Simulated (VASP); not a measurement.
# Gallium with PBE + D3(BJ): from relaxation to properties, part 2 of 4

What structure does Gallium take at this level, and what are its properties? Left out of this account: 1 further run (density of states: its dispersion library returned no energy). The start is a cell from a database of measured crystal structures.

VASP 6.6.1; PBE with D3(BJ); plane waves and PAW (Ga_d).

Still holding for the runs below: The k-mesh is coarse for a metal.

So far. Step 2 (Full relaxation (PBE + D3(BJ))): It ends with a largest force of 0.004 eV/Å and a pressure of -0.01 GPa. The volume lies -1.5 % from that of the database's start, which holds the thermal and zero-point expansion of its experiment. Step 3 (Second relaxation): It ends with a largest force of 0.004 eV/Å and a pressure of 0.04 GPa. The volume moved by under 0.01 %: the run met its threshold at the first step. The relaxed cell has a, b, c = 4.539, 7.559, 4.499 Å (conventional setting).

## 4. Density, ELF and potential (PBE + D3(BJ))

The relaxed cell gets a fresh self-consistent run, on a basis set for its own volume, to fix the density and to check the remaining stress.

Contents of INCAR:

```
SYSTEM = Ga
PREC = Accurate
ENCUT = 400
EDIFF = 1E-06
NELM = 100
ISMEAR = -1
SIGMA = 0.05
LREAL = .FALSE.
ALGO = Normal
GGA = PE
IVDW = 12
NBANDS = 32
LORBIT = 11
LWAVE = .FALSE.
LCHARG = .TRUE.
ISIF = 2
LELF = .TRUE.
LVHAR = .TRUE.
```

Contents of POSCAR:

```
Ga
1.0
    2.2696236201     -3.7794712162      0.0000000000
    2.2696236201      3.7794712162      0.0000000000
    0.0000000000      0.0000000000      4.4991018950
Ga
4
Direct
    0.3428689750      0.6571310250      0.4130854363
    0.1571310250      0.8428689750      0.9130854363
    0.6571310250      0.3428689750      0.5869145637
    0.8428689750      0.1571310250      0.0869145637
```

Contents of KPOINTS:

```
Automatic mesh
0
Gamma
5 5 4
0 0 0
```

PAW data sets: Ga_d (PBE family, release 64).

The run is started by

```sh
$ mpirun -np 2 vasp_std
```

Output:

```text
[banner, memory and clock lines left out]
running    2 mpi-ranks, on    1 nodes
 distrk:  each k-point on    2 cores,    1 groups
 distr:  one band on    1 cores,    2 groups

 POSCAR found type information on POSCAR Ga
 POSCAR found :  1 types and       4 ions
 LDA part: xc-table for (Slater+PW92), standard interpolation
 POSCAR, INCAR and KPOINTS ok, starting setup
 FFT: planning ... GRIDC
 FFT: planning ... GRID_SOFT
 FFT: planning ... GRID
 WAVECAR not read
 entering main loop
       N       E                     dE             d eps       ncg     rms          rms(c)
[... 1 cycle as in an earlier step ...]
DAV:   2     0.243327746049E+02   -0.30047E+03   -0.29487E+03  1832   0.502E+02
DAV:   3    -0.108329037470E+02   -0.35166E+02   -0.34893E+02  2000   0.138E+02
DAV:   4    -0.117607968529E+02   -0.92789E+00   -0.92722E+00  1920   0.270E+01
DAV:   5    -0.117805280505E+02   -0.19731E-01   -0.19729E-01  2136   0.389E+00    0.251E+00
DAV:   6    -0.116980499515E+02    0.82478E-01   -0.20956E-01  2096   0.639E+00    0.137E+00
DAV:   7    -0.116830162632E+02    0.15034E-01   -0.60360E-02  2456   0.272E+00    0.316E-01
DAV:   8    -0.116819301672E+02    0.10861E-02   -0.14153E-02  1872   0.136E+00    0.471E-02
DAV:   9    -0.116820660982E+02   -0.13593E-03   -0.91807E-04  1960   0.326E-01    0.241E-02
DAV:  10    -0.116820801015E+02   -0.14003E-04   -0.20827E-04  2008   0.160E-01    0.566E-03
DAV:  11    -0.116820797789E+02    0.32260E-06   -0.38952E-05  1984   0.778E-02    0.431E-03
DAV:  12    -0.116820796377E+02    0.14119E-06   -0.64587E-06  1968   0.282E-02
   1 F= -.12884177E+02 E0= -.12880984E+02  d E =-.638594E-02
```

It took 25 s on 2 MPI ranks of AMD EPYC 7R43, shared host; peak memory 0.25 GiB; 46 s of CPU time.

From OUTCAR (step 4):

```text
 Found     27 irreducible k-points:

   NELECT =      52.0000    total number of electrons

 E-fermi :   5.1211

 Edisp (eV)   -1.20210

  FREE ENERGIE OF THE ION-ELECTRON SYSTEM (eV)
  ---------------------------------------------------
  free  energy   TOTEN  =       -12.8841773547 eV

  energy  without entropy=      -12.8777914187  energy(sigma->0) =      -12.88098439

[... 19 parts as in an earlier step ...]
```

This step gave:

| Item | Value |
| --- | --- |
| SCF cycles | 12 |

Valence electrons inside each PAW sphere by angular momentum. Sphere charges, by row:

| atom | s (e) | p (e) | d (e) | tot (e) |
| --- | --- | --- | --- | --- |
| Ga1 | 0.957 | 0.721 | 9.958 | 11.64 |
| Ga2 | 0.957 | 0.721 | 9.958 | 11.64 |
| Ga3 | 0.957 | 0.721 | 9.958 | 11.64 |
| Ga4 | 0.957 | 0.721 | 9.958 | 11.64 |

Valence density in the bc plane of the conventional cell at fractional x = 0.000, with atoms of Ga within 0.2 Å of it. It is the smooth field of the valence electrons, not physical close to the nuclei.

Ten even steps from '0' (0 e/Å³) to '9' (14 e/Å³), each cell a mean:
```
001110000000000039830
000000000000000037720
000000000000000002200
000000342000000000000
000001695100000000000
000001574000133100000
000000111000388300000
000000000000277200000
000000000000022000000
002430000000000000000
016961000000000000000
014751000000000013310
```
Columns run along b (7.6 Å), rows up along c (4.5 Å), edges of the conventional cell, whose origin can differ from the input's. Atoms in or near the plane, at fractional coordinates: Ga at (0.66, 0.41), Ga at (0.84, 0.91), Ga at (0.34, 0.59), Ga at (0.16, 0.09).

ELF in the bc plane of the conventional cell at fractional x = 0.000, with atoms of Ga within 0.2 Å of it. It is the smooth field of the valence electrons, not physical close to the nuclei.

Ten even steps from '_' (0.04) to '@' (0.58), each cell a mean:
```
@@##++--==++##**==..______--====......--##
@@##++++**####**++==::____::====::....--**
**++==++****++++++====--::--++++++----==++
::..::==++==::..::++**##**++**####**++====
____..--==--__....++%%@@**++++**####**==::
____::==++==....::**@@%%++::::==++**==::__
__..==**##++==--++##@@##--....::====::____
::==++**####**++++##@@**--..__::====::____
++==++++++****++==++**++==----++++++--::--
##++::..::++++--....::====++**####**++**##
%%++......--==--..____::==**####**++++**@@
@@**::__..==++==::______::==**++==::::++%%
```
Columns run along b (7.6 Å), rows up along c (4.5 Å), edges of the conventional cell, whose origin can differ from the input's. Atoms in or near the plane, at fractional coordinates: Ga at (0.66, 0.41), Ga at (0.84, 0.91), Ga at (0.34, 0.59), Ga at (0.16, 0.09).

Electrostatic potential energy in the bc plane of the conventional cell at fractional x = 0.000, with atoms of Ga within 0.2 Å of it. With pseudopotentials it is smooth inside the atoms' cores, unlike the true potential.

Values in eV, 7 rows by 16 columns, each cell a mean:
```
 -2 -11 -21 -16  -4   0   1   3   3   3   2  -8 -36 -49 -43 -16
  1   2   0  -2 -11 -20 -15  -2   2   2   1  -3 -18 -29 -23  -5
  3   3   1  -8 -34 -48 -41 -15  -1  -5 -12  -9  -3  -1   0   2
  3   3   1  -4 -25 -39 -32 -10  -6 -30 -45 -38 -14   0   3   3
  2  -1  -5  -4  -4  -6  -3   0  -5 -30 -44 -38 -13   0   3   3
 -3 -24 -38 -31 -10   0   3   3   1  -5 -11  -8  -3  -2   0   1
 -8 -34 -48 -42 -16   0   3   3   3   3   1  -3 -19 -31 -24  -6
```
Columns run along b (7.6 Å; values clipped at the 3rd and 97th percentile), rows up along c (4.5 Å), edges of the conventional cell, whose origin can differ from the input's. Atoms in or near the plane, at fractional coordinates: Ga at (0.66, 0.41), Ga at (0.84, 0.91), Ga at (0.34, 0.59), Ga at (0.16, 0.09).

In this run the pressure is 0.04 GPa, small enough to go on.

## 5. Bands along the symmetry lines (PBE + D3(BJ))

Levels along the symmetry lines show where the bands peak and cross; KPOINTS_OPT computes them in the converged potential.

Contents of INCAR:

```
SYSTEM = Ga
PREC = Accurate
ENCUT = 400
EDIFF = 1E-06
NELM = 100
ISMEAR = -1
SIGMA = 0.05
LREAL = .FALSE.
ALGO = Normal
GGA = PE
IVDW = 12
NBANDS = 40
LORBIT = 11
LWAVE = .FALSE.
LCHARG = .FALSE.
KPAR = 2
```

POSCAR is that of step 4.

KPOINTS is that of step 4.

Contents of KPOINTS_OPT:

```
Line mode
16
Line-mode
Reciprocal
  0.00000000   0.00000000   0.00000000 GAMMA
  0.34015413   0.34015413   0.00000000 X

  0.34015413   0.34015413   0.00000000 X
  0.00000000   0.50000000   0.00000000 S

  0.00000000   0.50000000   0.00000000 S
  0.00000000   0.50000000   0.50000000 R

  0.00000000   0.50000000   0.50000000 R
  0.34015413   0.34015413   0.50000000 A

  0.34015413   0.34015413   0.50000000 A
  0.00000000   0.00000000   0.50000000 Z

  0.00000000   0.00000000   0.50000000 Z
  0.00000000   0.00000000   0.00000000 GAMMA

  0.00000000   0.00000000   0.00000000 GAMMA
 -0.50000000   0.50000000   0.00000000 Y

 -0.50000000   0.50000000   0.00000000 Y
 -0.34015413   0.65984587   0.00000000 X1

 -0.34015413   0.65984587   0.00000000 X1
 -0.34015413   0.65984587   0.50000000 A1

 -0.34015413   0.65984587   0.50000000 A1
 -0.50000000   0.50000000   0.50000000 T

 -0.50000000   0.50000000   0.50000000 T
 -0.50000000   0.50000000   0.00000000 Y

  0.00000000   0.00000000   0.50000000 Z
 -0.50000000   0.50000000   0.50000000 T
```

The run is started by

```sh
$ mpirun -np 2 vasp_std
```

Output:

```text
[... set-up lines as in an earlier step ...]
 entering main loop
       N       E                     dE             d eps       ncg     rms          rms(c)
DAV:   1     0.374795685669E+03    0.37480E+03   -0.20541E+04  2352   0.214E+03
DAV:   2     0.401421093503E+02   -0.33465E+03   -0.31774E+03  2168   0.492E+02
DAV:   3    -0.101807909867E+02   -0.50323E+02   -0.49782E+02  2472   0.135E+02
DAV:   4    -0.117489485412E+02   -0.15682E+01   -0.15665E+01  2536   0.278E+01
DAV:   5    -0.117804147179E+02   -0.31466E-01   -0.31464E-01  2600   0.406E+00    0.251E+00
DAV:   6    -0.116981947591E+02    0.82220E-01   -0.17192E-01  2960   0.512E+00    0.137E+00
DAV:   7    -0.116830404202E+02    0.15154E-01   -0.47996E-02  3272   0.214E+00    0.317E-01
DAV:   8    -0.116819242346E+02    0.11162E-02   -0.11773E-02  2336   0.103E+00    0.451E-02
DAV:   9    -0.116820725365E+02   -0.14830E-03   -0.89472E-04  2528   0.259E-01    0.239E-02
DAV:  10    -0.116820789674E+02   -0.64309E-05   -0.14763E-04  2448   0.115E-01    0.478E-03
DAV:  11    -0.116820799070E+02   -0.93960E-06   -0.24247E-05  2536   0.491E-02    0.357E-03
DAV:  12    -0.116820796727E+02    0.23435E-06   -0.48513E-06  2376   0.216E-02
   1 F= -.12884177E+02 E0= -.12880985E+02  d E =-.638569E-02
 Start KPOINTS_OPT (optional k-point list driver)
k-point batch [1-27\192]
       N       E                     dE             ncg
DAV:   1     0.110912747335E+03   -0.24546E+05     2464
DAV:   2    -0.884500490620E+04   -0.89559E+04     2184
DAV:   3    -0.101933607058E+05   -0.13484E+04     2472
DAV:   4    -0.102366970966E+05   -0.43336E+02     2448
DAV:   5    -0.102375894868E+05   -0.89239E+00     2680
DAV:   6    -0.102376269158E+05   -0.37429E-01     2960
DAV:   7    -0.102376274767E+05   -0.56098E-03     2824
DAV:   8    -0.102376274842E+05   -0.74151E-05     2032
DAV:   9    -0.102376274847E+05   -0.57245E-06     1592
[...]
k-point batch [190-192\192]
       N       E                     dE             ncg
DAV:   1     0.298770738335E+05   -0.46271E+04      264
DAV:   2     0.288676210156E+05   -0.10095E+04      240
DAV:   3     0.287197285970E+05   -0.14789E+03      272
DAV:   4     0.287149863063E+05   -0.47423E+01      312
DAV:   5     0.287148997425E+05   -0.86564E-01      280
DAV:   6     0.287148969516E+05   -0.27909E-02      344
DAV:   7     0.287148969250E+05   -0.26627E-04      288
DAV:   8     0.287148969242E+05   -0.84082E-06      312
```

Run time: 2.6 min. Hardware: 2 MPI ranks; peak memory 0.38 GiB; 5 min of CPU time.

Parts of OUTCAR (step 5):

```text
   k-points           NKPTS =     27   k-points in BZ     NKDIM =     27   number of bands    NBANDS=     40

   NELECT =      52.0000    total number of electrons

 E-fermi :   5.1211

 k-point     1 :       0.0000    0.0000    0.0000
  band No.  band energies     occupation
    ...
     22       0.9526      2.00000
     23       1.4233      2.00000
     24       3.2780      2.00000
     25       3.3234      2.00000
     26       4.5799      1.99996
     27       5.9872      0.00000
     28       6.2083      0.00000
     29       6.2998      0.00000
     30      10.2360      0.00000
     31      10.6090      0.00000
    ...

 Edisp (eV)   -1.20210

  Total       0.01616     0.01000    -0.00643     0.00000    -0.00000     0.00000
  in kB       0.33548     0.20759    -0.13357     0.00000    -0.00000     0.00000
  external pressure =        0.14 kB  Pullay stress =        0.00 kB

 POSITION                                       TOTAL-FORCE (eV/Angst)
 -----------------------------------------------------------------------------------
      2.26962      1.18774      1.85851         0.000000     -0.002929     -0.002348
      2.26962      2.59173      4.10806         0.000000      0.002929     -0.002348
      2.26962     -1.18774      2.64059         0.000000      0.002929      0.002348
      2.26962     -2.59173      0.39104         0.000000     -0.002929      0.002348
 -----------------------------------------------------------------------------------
    total drift:                               -0.000000     -0.000000      0.000000

  FREE ENERGIE OF THE ION-ELECTRON SYSTEM (eV)
  ---------------------------------------------------
  free  energy   TOTEN  =       -12.8841773897 eV

  energy  without entropy=      -12.8777917026  energy(sigma->0) =      -12.88098455

[... 9 parts as in an earlier step ...]

[... 7 further parts left out ...]
```

Spin-orbit coupling is off here; it would split degenerate levels.

This step gave:

```
bands    : 40
pressure : 0.01365 GPa
```

Electronic bands along the path, in eV, zero at the Fermi level; # counts the bands kept:

| point | #3 | #4 | #5 | #6 | #7 | #8 | #9 | #10 |
| --- | --- | --- | --- | --- | --- | --- | --- | --- |
| Γ | -3.70 | -1.84 | -1.80 | -0.54 | 0.87 | 1.09 | 1.18 | 5.11 |
| 0.47 of the way | -4.58 | -2.93 | -1.61 | -0.07 | 1.13 | 2.43 | 2.94 | 3.42 |
| X | -6.49 | -1.07 | -1.04 | -0.13 | -0.01 | 1.10 | 2.12 | 2.66 |
| 0.53 of the way | -5.18 | -1.58 | -1.24 | -1.21 | 0.75 | 1.11 | 2.70 | 3.41 |
| S | -3.35 | -3.35 | -1.37 | -1.37 | 0.83 | 0.83 | 4.28 | 4.28 |
| 0.53 of the way | -4.71 | -4.71 | -1.89 | -1.89 | 1.92 | 1.92 | 4.07 | 4.07 |
| R | -6.29 | -6.29 | -1.44 | -1.44 | 0.66 | 0.66 | 7.17 | 7.17 |
| 0.47 of the way | -6.23 | -6.23 | -2.62 | -2.62 | 2.33 | 2.33 | 5.93 | 5.93 |
| A | -6.02 | -6.02 | -3.60 | -3.60 | 3.90 | 3.90 | 5.29 | 5.29 |
| 0.53 of the way | -4.05 | -4.05 | -1.54 | -1.54 | 2.58 | 2.58 | 3.62 | 3.62 |
| Z | -0.19 | -0.19 | -0.05 | -0.05 | 0.16 | 0.16 | 2.21 | 2.21 |
| 0.53 of the way | -1.47 | -1.39 | -1.16 | -0.29 | 0.85 | 1.08 | 1.70 | 3.63 |
| Γ | -3.70 | -1.84 | -1.80 | -0.54 | 0.87 | 1.09 | 1.18 | 5.11 |
| 0.47 of the way | -4.14 | -2.70 | -2.32 | -2.05 | 1.83 | 2.70 | 3.66 | 4.06 |
| Y | -4.22 | -3.38 | -1.63 | -1.48 | 1.15 | 1.35 | 3.31 | 3.87 |
| 0.47 of the way | -5.78 | -1.75 | -1.49 | -1.36 | 1.42 | 1.52 | 1.79 | 2.54 |
| X1 | -6.49 | -1.07 | -1.04 | -0.13 | -0.01 | 1.10 | 2.12 | 2.66 |
| 0.53 of the way | -6.23 | -4.24 | -2.95 | -2.01 | 2.74 | 3.19 | 4.00 | 4.29 |
| A1 | -6.02 | -6.02 | -3.60 | -3.60 | 3.90 | 3.90 | 5.29 | 5.29 |
| 0.53 of the way | -5.32 | -5.32 | -2.97 | -2.97 | 1.06 | 1.06 | 6.74 | 6.74 |
| T | -5.29 | -5.29 | -1.34 | -1.34 | -1.07 | -1.07 | 6.91 | 6.91 |
| 0.47 of the way | -4.88 | -4.36 | -2.78 | -1.22 | 0.57 | 0.86 | 3.16 | 4.85 |
| Y | -4.22 | -3.38 | -1.63 | -1.48 | 1.15 | 1.35 | 3.31 | 3.87 |
| jump to Z | -0.19 | -0.19 | -0.05 | -0.05 | 0.16 | 0.16 | 2.21 | 2.21 |
| 0.47 of the way | -2.92 | -2.92 | -0.75 | -0.75 | -0.27 | -0.27 | 3.81 | 3.81 |
| T | -5.29 | -5.29 | -1.34 | -1.34 | -1.07 | -1.07 | 6.91 | 6.91 |

There is no gap at this level.

[end of part 2 of 4]

[Lines on the potential files, build, host, timing and source positions are cut from VASP's logs without a mark.]

[Logs are printed without paths, hosts, clocks, repeated set-up lines and the standing remarks that a program may print on its own settings, such as how far it seeks lower states.]

[Hosts, paths, dates, database ids (printed as entryN), source tags and the programs' standing remarks are cut or masked in the printed files.]

[A measured line is paired with the nearest computed mode of its activity, which favours agreement.]

[In band tables of VASP the shares of atoms and orbitals are scaled to a sum of 1 inside the atoms' spheres.]
